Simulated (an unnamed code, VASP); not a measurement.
# Cross-check of W (bcc) between VASP and the unnamed code

Wanted: the spread between two codes on one cell, functional and k mesh. The cell is taken from a series of runs on this material, whose earlier steps may have relaxed, scaled, displaced or heated it; both programs get it as it stands.

Calculated with the unnamed code; plane waves, with VASP 6.6.1 beside it; HSE06.

**1. Starting point**

It takes space group Im-3m (No. 229, cubic). Conventional cell: a = 3.184 Å, b = 3.184 Å, c = 3.184 Å, α = 90.00°, β = 90.00°, γ = 90.00°. Nearest to W lie 8 W at 2.76 Å.

Structure file:

```cif
data_structure
_symmetry_space_group_name_H-M 'Im-3m'
_symmetry_Int_Tables_number 229
_cell_length_a 3.1839
_cell_length_b 3.1839
_cell_length_c 3.1839
_cell_angle_alpha 90.000
_cell_angle_beta 90.000
_cell_angle_gamma 90.000
_cell_volume 32.28
loop_
_atom_site_label
_atom_site_type_symbol
_atom_site_symmetry_multiplicity
_atom_site_Wyckoff_symbol
_atom_site_fract_x
_atom_site_fract_y
_atom_site_fract_z
_atom_site_occupancy
W1 W 2 a 0.00000 0.00000 0.00000 1
```

**2. VASP: single point, HSE06**

A single point takes one fixed geometry, so differences don't come from the geometry; what else differs is listed under the comparison.

Lines of VASP's logs that name or quote its potential files are left out.

The run reads the wave functions of an earlier VASP run, which isn't shown here.

Input file INCAR:

```
SYSTEM = W
PREC = Accurate
ENCUT = 400
EDIFF = 1E-06
NELM = 100
ISMEAR = -1
SIGMA = 0.05
LREAL = .FALSE.
ALGO = Normal
LHFCALC = .TRUE.
AEXX = 0.25
GGA = PE
HFSCREEN = 0.208
LASPH = .TRUE.
NBANDS = 9
PRECFOCK = Fast
LORBIT = 11
LWAVE = .FALSE.
LCHARG = .FALSE.
KPAR = 8
ISIF = 2
```

Input file POSCAR:

```
W
1.0
   -1.5919656248      1.5919656248      1.5919656248
    1.5919656248     -1.5919656248      1.5919656248
    1.5919656248      1.5919656248     -1.5919656248
W
1
Direct
    0.0000000000      0.0000000000      0.0000000000
```

Input file KPOINTS:

```
Automatic mesh
0
Gamma
10 10 10
0 0 0
```

Potentials, in the order of the species: W (PBE family, release 64).

On the command line:

```
$ mpirun -np 8 vasp_std
```

Numbers of over 12 decimals in the logs are rounded to 6 here.

The log of the run:

```text
[banner, memory and clock lines left out]
running    8 mpi-ranks, on    1 nodes
 distrk:  each k-point on    1 cores,    8 groups
 distr:  one band on    1 cores,    1 groups

 POSCAR found type information on POSCAR W
 POSCAR found :  1 types and       1 ions
|                                                                             |
|           W    W    AA    RRRRR   N    N  II  N    N   GGGG   !!!           |
|           W    W   A  A   R    R  NN   N  II  NN   N  G    G  !!!           |
|           W    W  A    A  R    R  N N  N  II  N N  N  G       !!!           |
|           W WW W  AAAAAA  RRRRR   N  N N  II  N  N N  G  GGG   !            |
|           WW  WW  A    A  R   R   N   NN  II  N   NN  G    G                |
|           W    W  A    A  R    R  N    N  II  N    N   GGGG   !!!           |
|                                                                             |
|     For optimal performance we recommend to set                             |
|       NCORE = 2 up to number-of-cores-per-socket                            |
|     NCORE specifies how many cores store one orbital (NPAR=cpu/NCORE).      |
|     This setting can greatly improve the performance of VASP for DFT.       |
|     The default, NCORE=1 might be grossly inefficient on modern             |
|     multi-core architectures or massively parallel machines. Do your        |
|     Unfortunately you need to use the default for GW and RPA                |
|     calculations (for HF NCORE is supported but not extensively tested      |
|     yet).                                                                   |
|                                                                             |

 LDA part: xc-table for (Slater+PW92), standard interpolation
 found WAVECAR, reading the header
 POSCAR, INCAR and KPOINTS ok, starting setup
 FFT: planning ... GRIDC
 FFT: planning ... GRID_SOFT
 FFT: planning ... GRID
 reading WAVECAR
 the WAVECAR file was read successfully
 initial charge from wavefunction
 entering main loop
       N       E                     dE             d eps       ncg     rms          rms(c)
DAV:   1    -0.151514017659E+02   -0.15151E+02   -0.78171E-01   881   0.109E+01    0.794E+00
DAV:   2    -0.151538399736E+02   -0.24382E-02   -0.68519E-03   882   0.474E-01    0.483E+00
DAV:   3    -0.151523493920E+02    0.14906E-02   -0.17589E-03   925   0.279E-01    0.273E+00
DAV:   4    -0.151520267249E+02    0.32267E-03   -0.64145E-04   967   0.161E-01    0.155E+00
DAV:   5    -0.151519740134E+02    0.52712E-04   -0.13820E-04   959   0.746E-02    0.891E-01
DAV:   6    -0.151519657679E+02    0.82455E-05   -0.24831E-05   951   0.314E-02    0.519E-01
DAV:   7    -0.151519652183E+02    0.54956E-06   -0.41992E-06   839   0.127E-02
   1 F= -.15151965E+02 E0= -.15149322E+02  d E =-.528544E-02
```

OUTCAR, selected parts (step 2):

```text
ion  position               nearest neighbor table
   1  0.000  0.000  0.000-

  LATTYP: Found a body centered cubic cell.
 ALAT       =     3.1839312496

 Subroutine GETGRP returns: Found 48 space group operations
 (whereof 48 operations were pure point group operations)

The static configuration has the point symmetry O_h .

 Found     47 irreducible k-points:

   k-points           NKPTS =     47   k-points in BZ     NKDIM =   1000   number of bands    NBANDS=      9

   dimension x,y,z NGX =    18 NGY =   18 NGZ =   18
   dimension x,y,z NGXF=    36 NGYF=   36 NGZF=   36

   ENCUT  =  400.0 eV  29.40 Ry    5.42 a.u.   4.50  4.50  4.50*2*pi/ulx,y,z

   NELECT =       6.0000    total number of electrons

 k-points in reciprocal lattice and weights: Automatic mesh
   0.00000000  0.00000000  0.00000000       0.001
   0.10000000  0.00000000  0.00000000       0.012
   0.20000000  0.00000000  0.00000000       0.012
   0.30000000  0.00000000  0.00000000       0.012
   0.40000000  0.00000000  0.00000000       0.012
   0.50000000  0.00000000  0.00000000       0.006
   0.10000000  0.10000000  0.00000000       0.024
   0.20000000  0.10000000  0.00000000       0.048
   0.30000000  0.10000000  0.00000000       0.048
[...]
0.50000000  0.50000000  0.40000000       0.012
   0.50000000  0.50000000  0.50000000       0.001

  exchange ACFDT corr.  =         0.00000000  see jH, gK, PRB 81, 115126

 average (electrostatic) potential at core
       1 -33.9969

 E-fermi :   7.6868

 k-point     1 :       0.0000    0.0000    0.0000
  band No.  band energies     occupation
      1      -3.3637      2.00000
      2       5.9403      2.00000
      3       5.9403      2.00000
      4       5.9403      2.00000
      5      10.3866      0.00000
      6      10.3866      0.00000
      7      23.6421      0.00000
      8      23.6421      0.00000
      9      23.6421      0.00000

 k-point     2 :       0.1000    0.0000    0.0000
  band No.  band energies     occupation
      1      -2.8602      2.00000
      2       5.6244      2.00000
      3       5.8588      2.00000
      4       6.4900      2.00000
      5       9.9294      0.00000
      6      10.3827      0.00000
      7      24.0306      0.00000
      8      24.4846      0.00000
      9      24.7508      0.00000

 k-point     3 :       0.2000    0.0000    0.0000
  band No.  band energies     occupation
      1      -1.5331      2.00000
      2       4.8787      2.00000
      3       5.4661      2.00000
      4       8.0458      0.00152
      5       9.5039      0.00000
      6      10.4453      0.00000
      7      24.2802      0.00000
      8      26.0014      0.00000
    ...

  Total       -1.2805277     -1.2805277     -1.2805277     -0.0000000     -0.0000000      0.0000000
  in kB     -127.1272046   -127.1272046   -127.1272046     -0.0000000     -0.0000000      0.0000000
  external PRESSURE =    -127.1272046 kB  Pullay stress =       0.0000000 kB

  energy-cutoff  :      400.00
  volume of cell :       16.14
      direct lattice vectors                 reciprocal lattice vectors
    -1.591965625  1.591965625  1.591965625     0.000000000  0.314077133  0.314077133
     1.591965625 -1.591965625  1.591965625     0.314077133  0.000000000  0.314077133
     1.591965625  1.591965625 -1.591965625     0.314077133  0.314077133  0.000000000

 POSITION                                       TOTAL-FORCE (eV/Angst)
 -----------------------------------------------------------------------------------
      0.00000      0.00000      0.00000        -0.000000     -0.000000     -0.000000
 -----------------------------------------------------------------------------------
    total drift:                               -0.000000     -0.000004      0.000005

  FREE ENERGIE OF THE ION-ELECTRON SYSTEM (eV)
  ---------------------------------------------------
  free  energy   TOTEN  =       -15.1519652183 eV

  energy  without entropy=      -15.1466797776  energy(sigma->0) =      -15.14932250

 total charge
# of ion       s       p       d       tot
------------------------------------------
    1        0.774   0.750   4.302   5.826

[... 3 further parts left out ...]
```

The run ends at a pressure of -12.71 GPa.

**3. The unnamed code: single point, HSE06**

The unnamed code runs on its default PAW (the set named soft_2) files.

The same cell, functional, mesh and smearing now go to the unnamed code.

Input file input.yaml:

```yaml
crystal:
  lattice:
    - [-1.5919656248, 1.5919656248, 1.5919656248]
    - [1.5919656248, -1.5919656248, 1.5919656248]
    - [1.5919656248, 1.5919656248, -1.5919656248]
  atoms:
    - { symbol: W, position: [0.0, 0.0, 0.0] }
basis:
  ecutwfc: 420
  xc_grid: 2
hamiltonian:
  xc: hse06
kpoints:
  mp_grid: { grid: [10, 10, 10] }
scf:
  occupations: { method: fermi_dirac, width: 0.05 }
  max_iter: 150
output:
  forces: true
  stress: true
checkpoint:
  write: "../hse06.run"
  compress: false
  write_wavefunctions: false
  write_every: 100000
```

On the command line:

```
$ dft run input.yaml --threads 4 --pin off --max-ram 9420MiB --backend cpu --events-out ev --progress --plain --runs-dir out
```

The log of the run:

```text
Warning: output.stress: scf.convergence.dr2_threshold = 1e-7 eV (the SCF's general default) is looser than the 1e-10 eV advised for a printed stress (1e-10 eV for each atom of the cell: 1). What an SCF threshold leaves in a stress goes as its square root, and in the free energy as the threshold itself, and one threshold admits the most on a small cell: [figures from the program's tests cut] Set scf.convergence.dr2_threshold to 1e-10 eV or tighter. The threshold is an SCF's pass mark: one that does not reach it within its budget of iterations ends unconverged, or closes short of it on a stop that the run arms, and scf.convergence.dr2_threshold's page says what that costs each kind of run
Warning: output.stress: scf.exx.energy_threshold = 1e-6 eV is looser than the 1e-8 eV advised for a stress under a hybrid functional (1e-8 eV for each atom of the cell: 1). Every SCF of the exchange loop can meet its threshold on dr2 while the loop round them stops early: no threshold on dr2 bounds what that leaves in the stress. Set scf.exx.energy_threshold to 1e-8 eV or tighter. The threshold is the loop's pass mark: a loop that does not reach it within its budget of cycles ends unconverged, and scf.exx.energy_threshold's page has the law
Engine: dft, aarch64-unknown-linux-gnu
Pseudopotentials: kind: paw
Pseudopotential: W, paw, valence charge 14, recommended cutoff 420 eV (normal), W.paw
Functional definition: HSE06
  parameter a = 0.25
  parameter omega = 0.11/bohr
  exchange = pbe_x - a*pbe_x_sr(omega) + a*exact_x_sr(omega)
  correlation = pbe_c
Crystal: 1 atoms, lattice volume = 16.138 Å³
Basis set: ecut = 420 eV, 321 PW (Γ), exchange–correlation on 40×40×40 points (8 copies of the dense FFT grid, shifted against one another)
Bands: 11, of which v1, the nominal top of the filled ones, is band 7 counted from 1 (6 counted from 0)
Symmetry: 48 space group operations
Space group: Im-3m (ITA 229), of the structure as read, at distance tolerance 2.5e-5 Å
k-points: 47 of 1000
Non-local potential: W, projectors of the file, l = 0: 3, l = 1: 2, l = 2: 2, l = 3: 1
PAW form: soft (Blöchl's): semilocal exchange-correlation on the pseudo side does not see the compensation charge
PAW frozen core: W, regenerated for the run's functional, and the local potential with it (the file was generated under x = pbe(κ = 0.804, μ = 0.219515), c = pbe(β = 0.066725))
PAW one-centre angular grid: W, 590 points (default); XC on 64 Gauss nodes
Initial density: superposition of atomic densities (neutral atoms: chi_scale 0, normalization atom), corrected by the library's trained network
Initial wavefunctions: pseudopotential atomic-orbital guess
Functional: x = pbe(κ = 0.804, μ = 0.219515), c = pbe(β = 0.066725), warm-up for x = pbe(κ = 0.804, μ = 0.219515) + 0.25 (exact − pbe) at short range (hse, ω = 0.207870 Å⁻¹), c = pbe(β = 0.066725); HSE06 as pw.x's `hse` composes it (authors' and Libxc's form: `xc: wpbeh`)
SCF iter   1: F=—  HF=-10384.818889 eV  |F-HF|=—  |Δ(HF+E_count)|=         —  Δρ=5.45e-3  dr2=4.36e-3  ethr=1.77e-3  ⟨swp⟩=5.9  Hψ=1980  notcnv=0
preconditioner: auto → none  [insulator: Δε(μ)=0.169 eV  Ē_g=8.931 eV  σ=0.050 eV  W_gap=0.69  n_scr=0 (ndim 8)  ℏωp=22.6 eV  f_vac=0.000  D(μ)=0.50/eV (n_scr^D=0)]
iter 2 solved again at ethr=8.38e-7 eV; its pass at ethr=3.12e-5 eV (dr2=1.17e-4 eV) is discarded
SCF iter   2: F=—  HF=-10384.816943 eV  |F-HF|=—  |Δ(HF+E_count)|=   1.95e-3  Δρ=1.28e-3  dr2=1.16e-4  ethr=8.38e-7  ⟨swp⟩=2.2  Hψ=2143  notcnv=0  defer=1
SCF iter   3: F=—  HF=-10384.816934 eV  |F-HF|=—  |Δ(HF+E_count)|=   8.21e-6  Δρ=4.53e-4  dr2=1.11e-5  ethr=8.28e-7  ⟨swp⟩=3.0  Hψ=984  notcnv=0  defer=1
SCF iter   4: F=—  HF=-10384.816939 eV  |F-HF|=—  |Δ(HF+E_count)|=   4.78e-6  Δρ=1.77e-5  dr2=9.74e-9  ethr=7.96e-8  ⟨swp⟩=2.0  Hψ=1718  notcnv=0
SCF iter   5: F=-10384.816939 eV  HF=-10384.816939 eV  |F-HF|=1.86e-10  |Δ(HF+E_count)|=   5.10e-9  Δρ=2.62e-6  dr2=1.86e-10  ethr=6.96e-11  ⟨swp⟩=3.0  Hψ=1039  notcnv=0
SCF 1 converged in 5 iterations: F = -10384.816939 eV  dr2 = 1.86e-10
  greatest PAW one-centre occupation: 0.999 electrons in one spin orbital (limit 2), on the W atom at site 0 (counted from 0), in its partial waves of l = 0
Initial density: handed on by an earlier stage of this run
Initial wavefunctions: those handed on with the density
Functional: x = pbe(κ = 0.804, μ = 0.219515) + 0.25 (exact − pbe) at short range (hse, ω = 0.207870 Å⁻¹), c = pbe(β = 0.066725); HSE06 as pw.x's `hse` composes it (authors' and Libxc's form: `xc: wpbeh`)
Exchange kernel: α = 0.2500, screened, ω = 0.2079 Å⁻¹, Wigner–Seitz truncation, v(0) = 1046.9115 eV·Å³, q-mesh 10×10×10, nearest image of the exchange supercell L = 27.57 Å, pair-density grid 12×12×12, without the augmentation charges, whose exchange is taken in its separable form by FFT convolution over the k-point mesh (sized by the pseudopotential files, 16×16×16 at the most), smooth part of the exact exchange by density-matrix convolution
Frozen-core exchange: fock
iter 1 solved again at ethr=7.89e-5 eV; its pass at ethr=1.00e-1 eV (dr2=1.10e-2 eV) is discarded
SCF iter   1: F=—  HF=-10385.728491 eV  |F-HF|=—  |Δ(HF+E_count)|=         —  Δρ=8.98e-3  dr2=1.28e-2  ethr=7.89e-5  ⟨swp⟩=3.3  Hψ=2199  notcnv=0
preconditioner: auto → none  [metal: Δε(μ)=0.024 eV  Ē_g=10.149 eV  σ=0.050 eV  W_gap=0.12  n_scr=0 (ndim 8)  ℏωp=22.6 eV  f_vac=0.000  D(μ)=0.77/eV (n_scr^D=12)]
SCF iter   2: F=—  HF=-10385.722762 eV  |F-HF|=—  |Δ(HF+E_count)|=   5.73e-3  Δρ=2.77e-3  dr2=1.37e-3  ethr=7.89e-5  ⟨swp⟩=3.0  Hψ=1182  notcnv=0
SCF iter   3: F=—  HF=-10385.727721 eV  |F-HF|=—  |Δ(HF+E_count)|=   4.96e-3  Δρ=2.25e-3  dr2=3.56e-4  ethr=3.39e-6  ⟨swp⟩=3.1  Hψ=1117  notcnv=0
SCF iter   4: F=—  HF=-10385.727633 eV  |F-HF|=—  |Δ(HF+E_count)|=   8.82e-5  Δρ=7.93e-4  dr2=6.73e-5  ethr=2.12e-6  ⟨swp⟩=2.5  Hψ=896  notcnv=0
SCF iter   5: F=—  HF=-10385.727819 eV  |F-HF|=—  |Δ(HF+E_count)|=   1.86e-4  Δρ=2.99e-4  dr2=6.55e-6  ethr=2.01e-7  ⟨swp⟩=3.0  Hψ=1041  notcnv=0
SCF iter   6: F=-10385.727818 eV  HF=-10385.727818 eV  |F-HF|=1.22e-9  |Δ(HF+E_count)|=   1.30e-6  Δρ=1.26e-5  dr2=2.18e-6  ethr=3.13e-8  ⟨swp⟩=2.0  Hψ=1024  notcnv=0
SCF 2 stopped early in 6 iterations: F = -10385.727818 eV  dr2 = 2.18e-6
hybrid outer 1: dexx = +6.332e-3 eV, tail = 1.23e-5 eV
Exchange kernel: α = 0.2500, screened, ω = 0.2079 Å⁻¹, Wigner–Seitz truncation, v(0) = 1046.9115 eV·Å³, q-mesh 10×10×10, nearest image of the exchange supercell L = 27.57 Å, pair-density grid 12×12×12, without the augmentation charges, whose exchange is taken in its separable form by FFT convolution over the k-point mesh (sized by the pseudopotential files, 16×16×16 at the most), smooth part of the exact exchange by density-matrix convolution
Frozen-core exchange: fock
SCF iter   1: F=—  HF=-10385.727842 eV  |F-HF|=—  |Δ(HF+E_count)|=         —  Δρ=9.92e-5  dr2=6.79e-7  ethr=4.38e-7  ⟨swp⟩=3.4  Hψ=1154  notcnv=0
preconditioner: auto → none  [metal: Δε(μ)=0.071 eV  Ē_g=10.137 eV  σ=0.050 eV  W_gap=0.32  n_scr=0 (ndim 8)  ℏωp=22.6 eV  f_vac=0.000  D(μ)=0.76/eV (n_scr^D=12)]
SCF iter   2: F=—  HF=-10385.727842 eV  |F-HF|=—  |Δ(HF+E_count)|=   2.25e-7  Δρ=4.27e-5  dr2=7.25e-8  ethr=4.04e-9  ⟨swp⟩=3.0  Hψ=1117  notcnv=0  defer=1
SCF iter   3: F=—  HF=-10385.727842 eV  |F-HF|=—  |Δ(HF+E_count)|=   3.00e-8  Δρ=1.79e-5  dr2=1.65e-8  ethr=4.62e-10  ⟨swp⟩=2.2  Hψ=888  notcnv=0  defer=8
SCF iter   4: F=-10385.727842 eV  HF=-10385.727842 eV  |F-HF|=0.00e0  |Δ(HF+E_count)|=   4.51e-9  Δρ=7.71e-7  dr2=6.24e-9  ethr=7.07e-11  ⟨swp⟩=2.4  Hψ=1024  notcnv=0  defer=3
SCF 3 converged in 4 iterations: F = -10385.727842 eV  dr2 = 6.24e-9
  Residual-converged pass: ⟨swp⟩=2.7  Hψ=895  notcnv=0  max |occ|·‖R‖ = 2.3e-6 eV (tolerance 2.4e-6 eV)  dr2=6.24e-9  dr2_onsite=3.07e-12  max |Δocc| = 2.0e-11
hybrid outer 2: dexx = +6.872e-7 eV, tail = 1.77e-8 eV, Δε = 3.40e-3 eV (about 1.34e-4 eV left of the loop's levels)
hybrid SCF converged: 2 outer / 10 inner (+5 warm-up), last move |dexx| = 6.87e-7 eV, tail = 1.77e-8 eV
Stability not checked: this state was not tested for a lower state beside it, because the functional holds exact exchange (a hybrid, or Hartree-Fock), whose exchange loop this test does not read (fock_operator; see scf.lower_state_search)
Free energy (F): -10385.727842 eV
Frozen-core exchange: fock
Harris-Foulkes:  -10385.727842 eV  (|F-HF|=0.00e0)
Internal energy: -10385.722213 eV  (E = F + TS)
E sigma→0 (E₀):  -10385.725028 eV
Entropy (-TS):   -0.005629 eV (-5.629 meV/atom)
Fermi energy:    22.314744 eV
--- Per-component energies (eV) ---
  E_band       = -115.985835
  E_kinetic    = 448.087217
  E_local      = -605.307190  (includes V_loc(G=0)·N_el)
  E_nonlocal   = 0.961249
  E_hartree    = 215.499613
  E_xc         = -212.072683
  E_vxc        = -189.118431  (∫ρ·V_xc dr)
  E_exx        = -40.455082  (= α·E_x^exact, valence–valence)
  E_paw        = -8576.550533  (= ΣΔE_a)
  E_vpaw       = -120.697853  (= ΣTr[D̂ρ^β])
  E_aug_tail   = -0.000062  (compensation charges beyond the density's cutoff)
  E_ewald      = -1612.961902
  E_core_change = -2.922838  (= ΣΔE_core)
  E_smearing   = -0.005629  (= −TS)
  E_closure    = -0.000001  (closes the sum)
  Σ components = -10385.727842   (vs F -10385.727842, Δ=0.00e0)
--- Forces (eV/Å), atoms counted from 1 ---
  atom   1  W      0.00000000    -0.00000000     0.00000000
  max |Σ_I F_I| component: 1.64e-32 eV/Å
--- Stress (GPa, compression-positive) ---
       -6.380594      -0.000000      -0.000000
       -0.000000      -6.380594      -0.000000
       -0.000000       0.000000      -6.380594
  P = ⅓ Tr σ = -6.3806 GPa (-63.806 kbar)
--- Band table (eV; the first three rows and the last of 47) ---
  k-point 0: bands = ["-56.1016", "-18.2191", "-18.2191", "-18.2191", "11.2255", "20.6054", "20.6054", "20.6054", "25.0475", "25.0475"]
  k-point 1: bands = ["-56.0875", "-18.3654", "-18.2635", "-18.2184", "11.7447", "20.2830", "20.5163", "21.1524", "24.5738", "25.0381"]
  k-point 2: bands = ["-56.0503", "-18.7369", "-18.3774", "-18.2168", "13.0977", "19.5266", "20.1015", "22.7001", "24.1477", "25.0928"]
  k-point 46: bands = ["-55.8417", "-19.1811", "-19.1811", "-19.1811", "15.6496", "15.6496", "27.7665", "27.7665", "27.7665", "30.8001"]
  guard bands above this table: 1 of the run's 11 bands, where the rule asks 2: the bands that hold charge and the lowest empty level above them stay in the table. The solve was not asked for them (output.publish_guard_bands: true or output.eigenvalues: true publishes all)
```

The job ended after 72 s (4 threads of Arm Neoverse V2, overloaded host; peak memory 1.4 GiB).

The column dr2 measures how far the density is from self-consistency, as an energy; F and HF (Harris–Foulkes) agree once it is small.

The run ends at a pressure of -6.38 GPa.

**4. Comparison**

Known differences besides the potentials themselves: exact exchange at q = 0 is treated differently, which shows on coarse meshes; VASP keeps PBE cores, the unnamed code makes them for the functional; the data sets hold 14 valence electrons in the unnamed code (on its default PAW (the set named soft_2) files) and 6 in VASP; the cutoff is 420 eV in the unnamed code and 400 eV in VASP; VASP takes a coarser grid for exact exchange (PRECFOCK = Fast). Total energies have different zeros and are not compared.

Compared:

| quantity | unnamed code | VASP | difference |
| --- | --- | --- | --- |
| pressure (GPa) | -6.38 | -12.71 | +6.33 |

**5. Outcome**

| Quantity | Value |
| --- | --- |
| difference in pressure (single point, HSE06) | 6.3 GPa |

What this shows: The difference in pressure is 6.3 GPa (single point, HSE06), beyond the 1 GPa picked in this series as the mark of a large difference. The data sets hold unlike numbers of valence electrons (14 in the unnamed code and 6 in VASP), so part of the differences may come from the potentials. What causes the difference of the single point, HSE06 pair stays open here. How closely two codes agree says nothing of how well the functional describes the real material.

[Lines on the potential files, build, host, timing and source positions are cut from VASP's logs without a mark.]

[Logs are printed without paths, hosts, clocks, repeated set-up lines and the standing remarks that a program may print on its own settings, such as how far it seeks lower states.]

[Hosts, paths, dates, database ids (printed as entryN), source tags and the programs' standing remarks are cut or masked in the printed files.]

[VASP runs that did not converge can be left out without a line of their own.]
